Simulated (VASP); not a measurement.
# ZrHg (P4/mmm) in VASP: further runs

Runs on ZrHg. Level: PBEsol. Tasks: electric field gradients.

Program: VASP 6.6.1. These are calculated values, not measurements. Logs are shortened: lines on timing, memory, paths and dates and some standing lists are left out, and cuts for length are marked.

### Step 1. The cell of the first run

The structure is tetragonal, space group P4/mmm (No. 123). Conventional cell: a = 3.084 Å, b = 3.084 Å, c = 4.170 Å, α = 90.00°, β = 90.00°, γ = 90.00°. Within 4.0 Å of Zr (site symmetry 4/mmm) lie 8 Hg at 3.02 Å and 4 Zr at 3.08 Å. Within 4.0 Å of Hg (site symmetry 4/mmm) lie 8 Zr at 3.02 Å and 4 Hg at 3.08 Å.

### Step 2. Electric field gradients, PBEsol (equal xx and yy strain of -2 %)

Input file INCAR:

```
PREC = Accurate
ENCUT = 520
EDIFF = 1E-8
ISMEAR = -1
SIGMA = 0.03
LREAL = F
LASPH = T
NELM = 60
ALGO = Normal
ISIF = 2
LWAVE = F
LCHARG = F
GGA = PS
LEFG = T
NBANDS = 19
```

Input file KPOINTS:

```
Automatic mesh
0
Gamma
  13 13 10
```

Input file POSCAR:

```
ZrHg
1.0
    3.0840600000      0.0000000000      0.0000000000
    0.0000000000      3.0840600000      0.0000000000
    0.0000000000      0.0000000000      4.1700000000
Zr Hg
1 1
Direct
    0.5000000000      0.5000000000      0.5000000000
    0.0000000000      0.0000000000      0.0000000000
```

Potentials or basis: VASP PAW PBE potentials, release 64 (Zr_sv, Hg).

Started as:

```sh
$ cat potpaw_PBE.64/Zr_sv/POTCAR potpaw_PBE.64/Hg/POTCAR > POTCAR
$ mpirun -np 1 vasp_std > vasp.out
```

OUTCAR:

```text
PREC = Accurate
   ENCUT = 520
   EDIFF = 1E-8
   ISMEAR = -1
   LREAL = F
   LASPH = T
   NELM = 60
   ISIF = 2
   GGA = PS

 ion  position               nearest neighbor table
   1  0.500  0.500  0.500-   2 3.02   2 3.02   2 3.02   2 3.02   2 3.02   2 3.02   2 3.02   2 3.02

   2  0.000  0.000  0.000-   1 3.02   1 3.02   1 3.02   1 3.02   1 3.02   1 3.02   1 3.02   1 3.02

  LATTYP: Found a simple tetragonal cell.
 ALAT       =     3.0840600000
 C/A-ratio  =     1.3521137721

  Lattice vectors:

 A1 = (   3.0840600000,   0.0000000000,   0.0000000000)
 A2 = (   0.0000000000,   3.0840600000,   0.0000000000)
 A3 = (   0.0000000000,   0.0000000000,   4.1700000000)

Analysis of symmetry for initial positions (statically):
=====================================================================
 Subroutine PRICEL returns:
 Original cell was already a primitive cell.

 Routine SETGRP: Setting up the symmetry group for a
 simple tetragonal supercell.

 Subroutine GETGRP returns: Found 16 space group operations
 (whereof 16 operations were pure point group operations)
 out of a pool of 16 trial point group operations.

The static configuration has the point symmetry D_4h.

Analysis of symmetry for dynamics (positions and initial velocities):
=====================================================================
 Subroutine PRICEL returns:
 Original cell was already a primitive cell.

 Routine SETGRP: Setting up the symmetry group for a
 simple tetragonal supercell.

 Subroutine GETGRP returns: Found 16 space group operations
 (whereof 16 operations were pure point group operations)
 out of a pool of 16 trial point group operations.

The dynamic configuration has the point symmetry D_4h.

 Subroutine INISYM returns: Found 16 space group operations
 (whereof 16 operations are pure point group operations),
 and found     1 'primitive' translations

----------------------------------------------------------------------------------------

                                     Primitive cell

  volume of cell :      39.6626

  direct lattice vectors                    reciprocal lattice vectors
     3.084060000  0.000000000  0.000000000     0.324247907  0.000000000  0.000000000
     0.000000000  3.084060000  0.000000000     0.000000000  0.324247907  0.000000000
     0.000000000  0.000000000  4.170000000     0.000000000  0.000000000  0.239808153

  length of vectors
     3.084060000  3.084060000  4.170000000     0.324247907  0.324247907  0.239808153

  position of ions in fractional coordinates (direct lattice)
     0.500000000  0.500000000  0.500000000
     0.000000000  0.000000000  0.000000000

  ion indices of the primitive-cell ions
   primitive index   ion index
                 1           1
                 2           2

----------------------------------------------------------------------------------------

 KPOINTS: Automatic mesh

Automatic generation of k-mesh.
 Grid dimensions read from file:
 generate k-points for:   13   13   10

 Generating k-lattice:

  Cartesian coordinates                     Fractional coordinates (reciprocal lattice)
     0.024942147  0.000000000  0.000000000     0.076923077  0.000000000  0.000000000
     0.000000000  0.024942147  0.000000000     0.000000000  0.076923077  0.000000000
     0.000000000  0.000000000  0.023980815     0.000000000  0.000000000  0.100000000

  Length of vectors
     0.024942147  0.024942147  0.023980815

  Shift w.r.t. Gamma in fractional coordinates (k-lattice)
     0.000000000  0.000000000  0.000000000

 Subroutine IBZKPT returns following result:
 ===========================================

 Found    168 irreducible k-points:

 Following reciprocal coordinates:
            Coordinates               Weight
  0.000000  0.000000  0.000000      1.000000
  0.076923  0.000000  0.000000      4.000000
  0.153846  0.000000  0.000000      4.000000
  0.230769  0.000000  0.000000      4.000000
  0.307692  0.000000  0.000000      4.000000
  0.384615  0.000000  0.000000      4.000000
[... 16 lines left out ...]
  0.307692  0.307692  0.000000      4.000000
  0.384615  0.307692  0.000000      8.000000
 [... further k-points ...]
   k-points           NKPTS =    168   k-points in BZ     NKDIM =    168   number of bands    NBANDS=     19
   number of dos      NEDOS =    301   number of ions     NIONS =      2
   total plane-waves  NPLWV =  18432
   dimension x,y,z NGX =    24 NGY =   24 NGZ =   32
   dimension x,y,z NGXF=    48 NGYF=   48 NGZF=   64
   ions per type =               1   1
   NGX,Y,Z   is equivalent  to a cutoff of  12.94, 12.94, 12.76 a.u.
   NGXF,Y,Z  is equivalent  to a cutoff of  25.87, 25.87, 25.51 a.u.
 SYSTEM =  unknown system
   PREC   = accura    normal or accurate (medium, high low for compatibility)
   ISTART =      0    job   : 0-new  1-cont  2-samecut
   ICHARG =      2    charge: 1-file 2-atom 10-const
   ISPIN  =      1    spin polarized calculation?
   LNONCOLLINEAR =      F non collinear calculations
   LSORBIT =      F    spin-orbit coupling
   LASPH  =      T    aspherical Exc in radial PAW
   ENCUT  =  520.0 eV  38.22 Ry    6.18 a.u.   5.73  5.73  7.75*2*pi/ulx,y,z
   NELM   =     60;   NELMIN=  2; NELMDL= -5     # of ELM steps
   EDIFF  = 0.1E-07   stopping-criterion for ELM
   LREAL  =      F    real-space projection
   EDIFFG = 0.1E-06   stopping-criterion for IOM
   NSW    =      0    number of steps for IOM
   IBRION =     -1    ionic relax: 0-MD 1-quasi-New 2-CG
   NFREE  =      0    steps in history (QN), initial steepest desc. (CG)
   ISIF   =      2    stress and relaxation
   ISYM   =      2    0-nonsym 1-usesym 2-fastsym
   POTIM  = 0.5000    time-step for ionic-motion
   TEBEG  =    0.0;   TEEND  =   0.0 temperature during run
   PSTRESS=    0.0 pullay stress
   NELECT =      24.0000    total number of electrons
   NUPDOWN=      -1.0000    fix difference up-down
   EMIN   =  10.00;   EMAX   =-10.00  energy-range for DOS
   EFERMI =   0.00;   METHOD = LEGACY
   ISMEAR =    -1;   SIGMA  =   0.03  broadening in eV -4-tet -1-fermi 0-gaus
   EFERMI_NEDOS =   21; number of points for ismear=-14 and -15
   IALGO  =     38    algorithm
   IMIX   =      4    mixing-type and parameters
     AMIX     =   0.40;   BMIX     =  1.00
     AMIX_MAG =   1.60;   BMIX_MAG =  1.00
  volume/ion in A,a.u.               =      19.83       133.83
  Fermi-wavevector in a.u.,A,eV,Ry     =   1.384686  2.616677 26.087208  1.917356
  Thomas-Fermi vector in A             =   2.509167
   LORBIT       =      0    0 simple, 1 ext, 2 COOP (PROOUT), +10 PAW based schemes
   GGA     = PS    functional components
   LHFCALC =     F    Hartree Fock is set to
   AEXX    =    0.0000 exact exchange contribution
   IVDW    =     0    specifies the selected vdW correction
   LEPSILON=     F    determine dielectric tensor
   LRPA    =     F    only Hartree local field effects (RPA)
 non-spin polarized calculation
  energy-cutoff  :      520.00
  volume of cell :       39.66
 maximum number of plane-waves:      1080
 NGX is ok and might be reduce to    24
   NGX = 11   NGY = 11   NGZ = 15

 number of electron      23.9999996 magnetization

 Free energy of the ion-electron system (eV)
  ---------------------------------------------------
  ext. energy  EPLUGINS =         0.00000000
  ---------------------------------------------------
  free energy    TOTEN  =       -10.23214971 eV

  energy without entropy =      -10.22592258  energy(sigma->0) =      -10.22903614

 E-fermi :   7.5271     XC(G=0): -12.0247

 val. band max:        7.5139877559   @ k =   0.3077   0.1538   0.3000
 cond. band min:       7.5308050169   @ k =   0.2308   0.1538   0.1000
 fundamental gap:      0.0168172610
 Fermi energy:         7.5270679023

 k-point     1 :       0.0000    0.0000    0.0000
  band No.  band energies     occupation
      1     -41.2216      2.00000
      2     -19.4204      2.00000
      3     -18.8791      2.00000
      4     -18.8791      2.00000
      5      -1.6975      2.00000
      6      -0.9927      2.00000
[... 11 lines left out ...]
     18      15.7089      0.00000
     19      16.4439      0.00000

 k-point     2 :       0.0769    0.0000    0.0000
  band No.  band energies     occupation
      1     -41.2173      2.00000
      2     -19.4160      2.00000
      3     -18.9250      2.00000
      4     -18.8753      2.00000
      5      -1.5784      2.00000
      6      -0.9398      2.00000
[... 11 lines left out ...]
     18      16.0648      0.00000
     19      16.9869      0.00000

 k-point     3 :       0.1538    0.0000    0.0000
  band No.  band energies     occupation
      1     -41.2054      2.00000
      2     -19.4036      2.00000
      3     -19.0506      2.00000
      4     -18.8649      2.00000
      5      -1.2796      2.00000
      6      -0.7407      2.00000
[... 11 lines left out ...]
     18      16.9271      0.00000
     19      17.2306      0.00000

 k-point     4 :       0.2308    0.0000    0.0000
  band No.  band energies     occupation
      1     -41.1884      2.00000
      2     -19.3862      2.00000
      3     -19.2234      2.00000
      4     -18.8502      2.00000
      5      -1.0151      2.00000
      6      -0.2667      2.00000
[... 11 lines left out ...]
     18      17.0702      0.00000
     19      18.0613      0.00000

 k-point     5 :       0.3077    0.0000    0.0000
  band No.  band energies     occupation
      1     -41.1704      2.00000
      2     -19.4019      2.00000
      3     -19.3676      2.00000
      4     -18.8346      2.00000
      5      -0.8595      2.00000
      6      -0.1037      2.00000
[... 11 lines left out ...]
     18      16.6476      0.00000
     19      19.3763      0.00000
[... 334 lines left out ...]
      2     -19.4967      2.00000
      3     -19.3112      2.00000
      4     -19.1430      2.00000
      5      -0.3849      2.00000
      6      -0.3555      2.00000
[... 11 lines left out ...]
     18      16.4184      0.00000
     19      17.8511      0.00000

 k-point    22 :       0.4615    0.2308    0.0000
  band No.  band energies     occupation
      1     -41.1152      2.00000
      2     -19.5743      2.00000
      3     -19.3016      2.00000
      4     -19.1330      2.00000
      5      -0.4384      2.00000
      6      -0.4246      2.00000
[... 11 lines left out ...]
     18      16.9768      0.00000
     19      17.5677      0.00000

 k-point    23 :       0.3077    0.3077    0.0000
  band No.  band energies     occupation
      1     -41.1208      2.00000
      2     -19.3443      2.00000
      3     -19.3186      2.00000
      4     -19.3068      2.00000
      5      -0.4804      2.00000
      6      -0.3294      2.00000
[... 11 lines left out ...]
     18      15.9638      0.00000
     19      17.9159      0.00000

 k-point    24 :       0.3846    0.3077    0.0000
  band No.  band energies     occupation
      1     -41.1062      2.00000
      2     -19.4698      2.00000
      3     -19.3103      2.00000
      4     -19.2890      2.00000
      5      -0.6332      2.00000
      6      -0.4362      2.00000
[... 11 lines left out ...]
     18      16.0010      0.00000
     19      17.3620      0.00000

 [... further k-points ...]

------------------------ aborting loop because EDIFF is reached ----------------------------------------

  FORCE on cell =-STRESS in cart. coord.  units (eV):
  Direction    XX          YY          ZZ          XY          YZ          ZX
  --------------------------------------------------------------------------------------
  -------------------------------------------------------------------------------------
  Total        1.0816610      1.0816610      1.3250764      0.0000000     -0.0000000      0.0000000
  in kB       43.6938256     43.6938256     53.5266172      0.0000000     -0.0000000      0.0000000
  external PRESSURE =      46.9714228 kB  Pullay stress =       0.0000000 kB

 VOLUME and BASIS-vectors are now :
 -----------------------------------------------------------------------------
  energy-cutoff  :      520.00
  volume of cell :       39.66
      direct lattice vectors                 reciprocal lattice vectors
     3.084060000  0.000000000  0.000000000     0.324247907  0.000000000  0.000000000
     0.000000000  3.084060000  0.000000000     0.000000000  0.324247907  0.000000000
     0.000000000  0.000000000  4.170000000     0.000000000  0.000000000  0.239808153

 POSITION                                       TOTAL-FORCE (eV/Angst)
 -----------------------------------------------------------------------------------
      1.54203      1.54203      2.08500         0.000000      0.000000      0.000000
      0.00000      0.00000      0.00000         0.000000      0.000000      0.000000
 -----------------------------------------------------------------------------------
    total drift:                                0.000000      0.000000     -0.000000

  FREE ENERGIE OF THE ION-ELECTRON SYSTEM (eV)
  ---------------------------------------------------
  free  energy   TOTEN  =       -10.2321497059 eV

  energy  without entropy=      -10.2259225783  energy(sigma->0) =      -10.22903614

 Electric field gradients (V/A^2)
---------------------------------------------------------------------
 ion       V_xx      V_yy      V_zz      V_xy      V_xz      V_yz
---------------------------------------------------------------------
   1     -11.288   -11.288    22.577    -0.000    -0.000    -0.000
   2     138.525   138.525  -277.050     0.000    -0.000    -0.000
---------------------------------------------------------------------

 Electric field gradients after diagonalization (V/A^2)
 (convention: |V_zz| > |V_xx| > |V_yy|)
----------------------------------------------------------------------
 ion       V_xx      V_yy      V_zz     asymmetry (V_yy - V_xx)/ V_zz
----------------------------------------------------------------------
   1     -11.288   -11.288    22.577       0.000
   2     138.525   138.525  -277.050       0.000
----------------------------------------------------------------------

           NMR quadrupolar parameters

 Cq : quadrupolar parameter    Cq=e*Q*V_zz/h
 eta: asymmetry parameters     (V_yy - V_xx)/ V_zz
 Q  : nuclear electric quadrupole moment in mb (millibarn)
----------------------------------------------------------------------
 ion       Cq(MHz)       eta       Q (mb)
----------------------------------------------------------------------
   1       0.055       0.000       1.000
   2      -0.670       0.000       1.000
----------------------------------------------------------------------
```

Wall time 2 min (1 thread of Intel Xeon Platinum 8259CL at 2.50GHz (Skylake/Cascade Lake), shared host); peak memory 0.25 GiB.

What came out:

```
Free energy            : -10.2321 eV
Pressure               : 4.7 GPa
Band gap on the k mesh : zero (band 12 reaches 8.43 eV, above the bottom of band 13 at 6.85 eV)
```

Levels at points of the mesh, in eV from the Fermi level:
```
           k point  band 9  band 10  band 11  band 12  band 13  band 14  band 15  band 16
(0.00, 0.00, 0.00)   -7.21    -6.72    -0.91    -0.60     1.52     3.53     3.53     4.61
(0.00, 0.00, 0.50)   -6.70    -6.41    -4.60    -1.28     1.21     2.03     2.03     4.50
```

Electric field gradients, principal values (V/Å²):
```
atom    least   middle  greatest (by size)
1 Zr  -11.288  -11.288              22.577
2 Hg  138.525  138.525            -277.050
```

Caveat: the cell differs from its parent crystal (equal xx and yy strain of -2 %); without QUAD_EFG the Cq values of the log hold for a quadrupole moment of 1 mb, not for the nuclei; the PAW data sets were made with another functional, which shifts forces and pressure a little; spin-orbit coupling is left out, which moves the levels of the heavy elements.

(Continued in part 2 of 3.)
